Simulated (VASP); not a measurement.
# BaTiO3 (R3m) in VASP: single point with PBEsol

Aim: the single point of BaTiO3 with PBEsol.

All numbers are computed with VASP 6.6.1; they aren't measurements. Logs are shortened: lines on timing, memory, paths and dates and some standing lists are left out, and cuts for length are marked.

## 1. The cell of the first run

The structure is trigonal, space group R3m (No. 160). The conventional cell has a = 5.747 Å, b = 5.747 Å, c = 6.842 Å, α = 90.00°, β = 90.00°, γ = 120.00°. Ba (site symmetry 3m) has 12 O at 2.76 to 2.89 Å and 8 Ti at 3.35 to 3.53 Å within 3.6 Å. Ti (site symmetry 3m) has 6 O at 1.90 to 2.13 Å within 2.5 Å. O (site symmetry m) has 2 Ti at 1.90 to 2.13 Å within 2.5 Å.

## 2. Single point, PBEsol

Contents of INCAR:

```
SYSTEM = BaTiO3
ALGO = Normal
EDIFF = 1E-6
ENCUT = 520
GGA = PS
ISIF = 2
ISMEAR = -1
LASPH = .TRUE.
LCHARG = .FALSE.
LREAL = Auto
LWAVE = .FALSE.
NBANDS = 73
NELM = 80
PREC = Accurate
SIGMA = 0.02
```

Contents of KPOINTS:

```
k-points
0
G
  6 6 4
  0 0 0
```

Contents of POSCAR:

```
BaTiO3
1.0
    5.7472573200      0.0000000000      0.0000000000
   -2.8736286600      4.9772708412      0.0000000000
    0.0000000000      0.0000000000      6.8419286520
Ba Ti O
3 3 9
Direct
    0.0000000000      0.0000000000      0.9976672000
    0.6666667000      0.3333333000      0.3310005000
    0.3333333000      0.6666667000      0.6643338000
    0.0000000000      0.0000000000      0.4866358000
    0.6666667000      0.3333333000      0.8199691000
    0.3333333000      0.6666667000      0.1533024000
    0.1645852000      0.3291704000      0.3449657000
    0.6708296000      0.8354148000      0.3449657000
    0.1645852000      0.8354148000      0.3449657000
    0.8312518000      0.6625037000      0.6782990000
    0.3374963000      0.1687482000      0.6782990000
    0.8312518000      0.1687482000      0.6782990000
    0.4979185000      0.9958370000      0.0116324000
    0.0041630000      0.5020815000      0.0116324000
    0.4979185000      0.5020815000      0.0116324000
```

Potentials or basis: VASP PAW PBE potentials, release 64 (Ba_sv, Ti_sv, O).

Run with:

```
$ cat potpaw_PBE.64/Ba_sv/POTCAR potpaw_PBE.64/Ti_sv/POTCAR potpaw_PBE.64/O/POTCAR > POTCAR
$ mpirun -np 1 vasp_std > vasp.out
```

OUTCAR:

```text
SYSTEM = BaTiO3
   EDIFF = 1E-6
   ENCUT = 520
   GGA = PS
   ISIF = 2
   ISMEAR = -1
   LASPH = .TRUE.
   LREAL = Auto
   NELM = 80
   PREC = Accurate

 ion  position               nearest neighbor table
   1  0.000  0.000  0.998-  10 2.76  11 2.76  12 2.76  15 2.88  14 2.88  14 2.88  15 2.88  13 2.88
                            13 2.88   7 2.89   9 2.89   8 2.89   4 3.35   6 3.48   6 3.48   6 3.48
   2  0.667  0.333  0.331-  13 2.76  14 2.76  15 2.76   8 2.88   7 2.88   9 2.88   9 2.88   8 2.88
                             7 2.88  12 2.89  10 2.89  11 2.89   5 3.35   4 3.48   4 3.48   4 3.48
   3  0.333  0.667  0.664-   9 2.76   7 2.76   8 2.76  12 2.88  11 2.88  11 2.88  12 2.88  10 2.88
                            10 2.88  13 2.89  14 2.89  15 2.89   6 3.35   5 3.48   5 3.48   5 3.48
   4  0.000  0.000  0.487-   7 1.90   9 1.90   8 1.90  10 2.13  11 2.13  12 2.13   1 3.35   2 3.48
                             2 3.48   2 3.48   1 3.50   3 3.53   3 3.53   3 3.53
   5  0.667  0.333  0.820-  12 1.90  10 1.90  11 1.90  13 2.13  14 2.13  15 2.13   2 3.35   3 3.48
                             3 3.48   3 3.48   2 3.50   1 3.53   1 3.53   1 3.53
   6  0.333  0.667  0.153-  13 1.90  14 1.90  15 1.90   9 2.13   7 2.13   8 2.13   3 3.35   1 3.48
                             1 3.48   1 3.48   3 3.50   2 3.53   2 3.53   2 3.53
   7  0.165  0.329  0.345-   4 1.90   6 2.13   3 2.76   2 2.88   2 2.88   1 2.89
   8  0.671  0.835  0.345-   4 1.90   6 2.13   3 2.76   2 2.88   2 2.88   1 2.89
   9  0.165  0.835  0.345-   4 1.90   6 2.13   3 2.76   2 2.88   2 2.88   1 2.89
  10  0.831  0.663  0.678-   5 1.90   4 2.13   1 2.76   3 2.88   3 2.88   2 2.89
  11  0.337  0.169  0.678-   5 1.90   4 2.13   1 2.76   3 2.88   3 2.88   2 2.89
  12  0.831  0.169  0.678-   5 1.90   4 2.13   1 2.76   3 2.88   3 2.88   2 2.89
  13  0.498  0.996  0.012-   6 1.90   5 2.13   2 2.76   1 2.88   1 2.88   3 2.89
  14  0.004  0.502  0.012-   6 1.90   5 2.13   2 2.76   1 2.88   1 2.88   3 2.89
  15  0.498  0.502  0.012-   6 1.90   5 2.13   2 2.76   1 2.88   1 2.88   3 2.89

  LATTYP: Found a hexagonal cell.
 ALAT       =     5.7472573200
 C/A-ratio  =     1.1904684741

  Lattice vectors:

 A1 = (   5.7472573200,   0.0000000000,   0.0000000000)
 A2 = (  -2.8736286600,   4.9772708412,   0.0000000000)
 A3 = (   0.0000000000,   0.0000000000,   6.8419286520)

Analysis of symmetry for initial positions (statically):
=====================================================================
 Subroutine PRICEL returns following result:

  LATTYP: Found a trigonal (rhomboedric) cell.
 ALAT       =     4.0263698386
 COS(alpha) =    -0.0187413016

  Lattice vectors:

 A1 = (   2.8736283726,  -1.6590901145,  -2.2806433401)
 A2 = (  -2.8736280853,  -1.6590906122,  -2.2806419717)
 A3 = (  -0.0000002874,   3.3181807267,  -2.2806433401)

   3 primitive cells build up your supercell.

 Routine SETGRP: Setting up the symmetry group for a
 hexagonal supercell.

 Subroutine GETGRP returns: Found  6 space group operations
 (whereof  6 operations were pure point group operations)
 out of a pool of 24 trial point group operations.

The static configuration has the point symmetry C_3v.

Analysis of symmetry for dynamics (positions and initial velocities):
=====================================================================
 Subroutine PRICEL returns following result:

  LATTYP: Found a trigonal (rhomboedric) cell.
 ALAT       =     4.0263698386
 COS(alpha) =    -0.0187413016

  Lattice vectors:

 A1 = (   2.8736283726,  -1.6590901145,  -2.2806433401)
 A2 = (  -2.8736280853,  -1.6590906122,  -2.2806419717)
 A3 = (  -0.0000002874,   3.3181807267,  -2.2806433401)

   3 primitive cells build up your supercell.

 Routine SETGRP: Setting up the symmetry group for a
 hexagonal supercell.

 Subroutine GETGRP returns: Found  6 space group operations
 (whereof  6 operations were pure point group operations)
 out of a pool of 24 trial point group operations.

The dynamic configuration has the point symmetry C_3v.

 Subroutine INISYM returns: Found  6 space group operations
 (whereof  6 operations are pure point group operations),
 and found     3 'primitive' translations

----------------------------------------------------------------------------------------

                                     Primitive cell

  volume of cell :      65.2393

  direct lattice vectors                    reciprocal lattice vectors
     2.873628373 -1.659090114 -2.280643340     0.173996037 -0.100456659 -0.146157619
    -2.873628085 -1.659090612 -2.280641972    -0.173996090 -0.100456689 -0.146157619
    -0.000000287  3.318180727 -2.280643340    -0.000000052  0.200913288 -0.146157619

  length of vectors
     4.026369839  4.026369063  4.026370249     0.248451627  0.248451676  0.248451603

  position of ions in fractional coordinates (direct lattice)
     0.002332800  0.002332800  0.002332800
     0.513364200  0.513364200  0.513364200
     0.490449100  0.490448951  0.984204451
     0.490449100  0.984204599  0.490449099
     0.984204600  0.490448951  0.490448951

  ion indices of the primitive-cell ions
   primitive index   ion index
                 1           1
                 2           4
                 3          10
                 4          11
                 5          12

----------------------------------------------------------------------------------------

 KPOINTS: k-points

Automatic generation of k-mesh.
 Grid dimensions read from file:
 generate k-points for:    6    6    4

 Generating k-lattice:

  Cartesian coordinates                     Fractional coordinates (reciprocal lattice)
     0.028999340  0.016742777  0.000000000     0.166666667  0.000000000  0.000000000
     0.000000000  0.033485553  0.000000000     0.000000000  0.166666667  0.000000000
     0.000000000  0.000000000  0.036539405     0.000000000  0.000000000  0.250000000

  Length of vectors
     0.033485553  0.033485553  0.036539405

  Shift w.r.t. Gamma in fractional coordinates (k-lattice)
     0.000000000  0.000000000  0.000000000

 Subroutine IBZKPT returns following result:
 ===========================================

 Found     24 irreducible k-points:

 Following reciprocal coordinates:
            Coordinates               Weight
  0.000000  0.000000  0.000000      1.000000
  0.166667 -0.000000  0.000000      6.000000
  0.333333  0.000000  0.000000      6.000000
  0.500000  0.000000  0.000000      3.000000
  0.166667  0.166667  0.000000      6.000000
  0.333333  0.166667  0.000000     12.000000
[... 16 lines left out ...]
  0.333333  0.166667  0.500000     12.000000
  0.333333  0.333333  0.500000      2.000000
   k-points           NKPTS =     24   k-points in BZ     NKDIM =     24   number of bands    NBANDS=     73
   number of dos      NEDOS =    301   number of ions     NIONS =     15
   total plane-waves  NPLWV = 124416
   dimension x,y,z NGX =    48 NGY =   48 NGZ =   54
   dimension x,y,z NGXF=    96 NGYF=   96 NGZF=  108
   ions per type =               3   3   9
   NGX,Y,Z   is equivalent  to a cutoff of  13.88, 13.88, 13.12 a.u.
   NGXF,Y,Z  is equivalent  to a cutoff of  27.77, 27.77, 26.24 a.u.
 SYSTEM =  BaTiO3
   PREC   = accura    normal or accurate (medium, high low for compatibility)
   ISTART =      0    job   : 0-new  1-cont  2-samecut
   ICHARG =      2    charge: 1-file 2-atom 10-const
   ISPIN  =      1    spin polarized calculation?
   LNONCOLLINEAR =      F non collinear calculations
   LSORBIT =      F    spin-orbit coupling
   LASPH  =      T    aspherical Exc in radial PAW
   ENCUT  =  520.0 eV  38.22 Ry    6.18 a.u.  10.69 10.69 12.72*2*pi/ulx,y,z
   NELM   =     80;   NELMIN=  2; NELMDL= -5     # of ELM steps
   EDIFF  = 0.1E-05   stopping-criterion for ELM
   LREAL  =      T    real-space projection
   EDIFFG = 0.1E-04   stopping-criterion for IOM
   NSW    =      0    number of steps for IOM
   IBRION =     -1    ionic relax: 0-MD 1-quasi-New 2-CG
   NFREE  =      0    steps in history (QN), initial steepest desc. (CG)
   ISIF   =      2    stress and relaxation
   ISYM   =      2    0-nonsym 1-usesym 2-fastsym
   POTIM  = 0.5000    time-step for ionic-motion
   TEBEG  =    0.0;   TEEND  =   0.0 temperature during run
   PSTRESS=    0.0 pullay stress
   NELECT =     120.0000    total number of electrons
   NUPDOWN=      -1.0000    fix difference up-down
   EMIN   =  10.00;   EMAX   =-10.00  energy-range for DOS
   EFERMI =   0.00;   METHOD = LEGACY
   ISMEAR =    -1;   SIGMA  =   0.02  broadening in eV -4-tet -1-fermi 0-gaus
   EFERMI_NEDOS =   21; number of points for ismear=-14 and -15
   IALGO  =     38    algorithm
   IMIX   =      4    mixing-type and parameters
     AMIX     =   0.40;   BMIX     =  1.00
     AMIX_MAG =   1.60;   BMIX_MAG =  1.00
  volume/ion in A,a.u.               =      13.05        88.05
  Fermi-wavevector in a.u.,A,eV,Ry     =   1.390780  2.628193 26.317326  1.934269
  Thomas-Fermi vector in A             =   2.514682
   LORBIT       =      0    0 simple, 1 ext, 2 COOP (PROOUT), +10 PAW based schemes
   GGA     = PS    functional components
   LHFCALC =     F    Hartree Fock is set to
   AEXX    =    0.0000 exact exchange contribution
   IVDW    =     0    specifies the selected vdW correction
   LEPSILON=     F    determine dielectric tensor
   LRPA    =     F    only Hartree local field effects (RPA)
 non-spin polarized calculation
  energy-cutoff  :      520.00
  volume of cell :      195.72
 maximum number of plane-waves:      5299
 NGX is ok and might be reduce to    48
   NGX = 21   NGY = 21   NGZ = 25

 number of electron     120.0000002 magnetization

 Free energy of the ion-electron system (eV)
  ---------------------------------------------------
  ext. energy  EPLUGINS =         0.00000000
  ---------------------------------------------------
  free energy    TOTEN  =      -125.90521456 eV

  energy without entropy =     -125.90521456  energy(sigma->0) =     -125.90521456

 E-fermi :   4.0613     XC(G=0): -11.4135

 val. band max:        3.5492109436   @ k =   0.0000   0.0000   0.5000
 cond. band min:       5.7117031184   @ k =   0.0000   0.0000   0.0000
 fundamental gap:      2.1624921748
 Fermi energy:         4.0612567615

 k-point     1 :       0.0000    0.0000    0.0000
  band No.  band energies     occupation
      1     -52.6667      2.00000
      2     -52.6646      2.00000
      3     -52.6645      2.00000
      4     -29.0605      2.00000
      5     -29.0605      2.00000
      6     -29.0392      2.00000
[... 64 lines left out ...]
     71       7.7759      0.00000
     72       8.4516      0.00000

 k-point     2 :       0.1667   -0.0000    0.0000
  band No.  band energies     occupation
      1     -52.6665      2.00000
      2     -52.6647      2.00000
      3     -52.6646      2.00000
      4     -29.0633      2.00000
      5     -29.0631      2.00000
      6     -29.0462      2.00000
[... 64 lines left out ...]
     71       8.1552      0.00000
     72       8.7814      0.00000

 k-point     3 :       0.3333    0.0000    0.0000
  band No.  band energies     occupation
      1     -52.6661      2.00000
      2     -52.6650      2.00000
      3     -52.6647      2.00000
      4     -29.0665      2.00000
      5     -29.0626      2.00000
      6     -29.0510      2.00000
[... 1564 lines left out ...]
     71       8.6239      0.00000
     72       9.4196      0.00000

 k-point    24 :       0.3333    0.3333    0.5000
  band No.  band energies     occupation
      1     -52.6653      2.00000
      2     -52.6653      2.00000
      3     -52.6652      2.00000
      4     -29.0642      2.00000
      5     -29.0642      2.00000
      6     -29.0642      2.00000
[... 64 lines left out ...]
     71       8.7140      0.00000
     72       8.7140      0.00000
 [bands above 72 left out]

------------------------ aborting loop because EDIFF is reached ----------------------------------------

  FORCE on cell =-STRESS in cart. coord.  units (eV):
  Direction    XX          YY          ZZ          XY          YZ          ZX
  --------------------------------------------------------------------------------------
  -------------------------------------------------------------------------------------
  Total       -6.6393837     -6.6393837      2.5565887      0.0000000     -0.0000000     -0.0000000
  in kB      -54.3510445    -54.3510445     20.9286388      0.0000000     -0.0000000     -0.0000000
  external PRESSURE =     -29.2578168 kB  Pullay stress =       0.0000000 kB

 VOLUME and BASIS-vectors are now :
 -----------------------------------------------------------------------------
  energy-cutoff  :      520.00
  volume of cell :      195.72
      direct lattice vectors                 reciprocal lattice vectors
     5.747257320  0.000000000  0.000000000     0.173996037  0.100456659  0.000000000
    -2.873628660  4.977270841  0.000000000     0.000000000  0.200913318  0.000000000
     0.000000000  0.000000000  6.841928652     0.000000000  0.000000000  0.146157619

 POSITION                                       TOTAL-FORCE (eV/Angst)
 -----------------------------------------------------------------------------------
      0.00000      0.00000      6.82597        -0.000000      0.000000      0.028797
      2.87363      1.65909      2.26468        -0.000000      0.000000      0.028797
     -0.00000      3.31818      4.54532        -0.000000      0.000000      0.028797
      0.00000      0.00000      3.32953        -0.000000      0.000000     -0.124933
      2.87363      1.65909      5.61017        -0.000000      0.000000     -0.124933
     -0.00000      3.31818      1.04888        -0.000000      0.000000     -0.124933
     -0.00000      1.63837      2.36023        -0.000000     -0.194629      0.032045
      1.45476      4.15809      2.36023         0.168554      0.097315      0.032045
     -1.45476      4.15809      2.36023        -0.168554      0.097315      0.032045
      2.87363      3.29746      4.64087        -0.000000     -0.194629      0.032045
      1.45476      0.83991      4.64087         0.168554      0.097315      0.032045
      4.29250      0.83991      4.64087        -0.168554      0.097315      0.032045
     -0.00000      4.95655      0.07959        -0.000000     -0.194629      0.032045
     -1.41887      2.49900      0.07959         0.168554      0.097315      0.032045
      1.41887      2.49900      0.07959        -0.168554      0.097315      0.032045
 -----------------------------------------------------------------------------------
    total drift:                                0.001001     -0.000578     -0.042094

  FREE ENERGIE OF THE ION-ELECTRON SYSTEM (eV)
  ---------------------------------------------------
  free  energy   TOTEN  =      -125.9052145579 eV

  energy  without entropy=     -125.9052145579  energy(sigma->0) =     -125.90521456
```

It took 8.2 min on 1 thread of Intel Xeon 6975P-C (Granite Rapids), shared host; peak memory 0.46 GiB.

Results:

```
Free energy            : -125.9052 eV
Pressure               : -2.9 GPa
Largest force          : 0.197 eV/Å
Band gap on the k mesh : 2.16 eV
```

Forces in eV/Å, atoms in the order of the input:
```
Ba   0.000  0.000  0.029
Ba   0.000  0.000  0.029
Ba   0.000  0.000  0.029
Ti   0.000  0.000 -0.125
Ti   0.000  0.000 -0.125
Ti   0.000  0.000 -0.125
O    0.000 -0.195  0.032
O    0.169  0.097  0.032
O   -0.169  0.097  0.032
O    0.000 -0.195  0.032
O    0.169  0.097  0.032
O   -0.169  0.097  0.032
O    0.000 -0.195  0.032
O    0.169  0.097  0.032
O   -0.169  0.097  0.032
```

Caveat: the PAW data sets were made with another functional, which shifts forces and pressure a little; spin-orbit coupling is left out, which moves the levels of the heavy elements. A k mesh can miss the band edges.
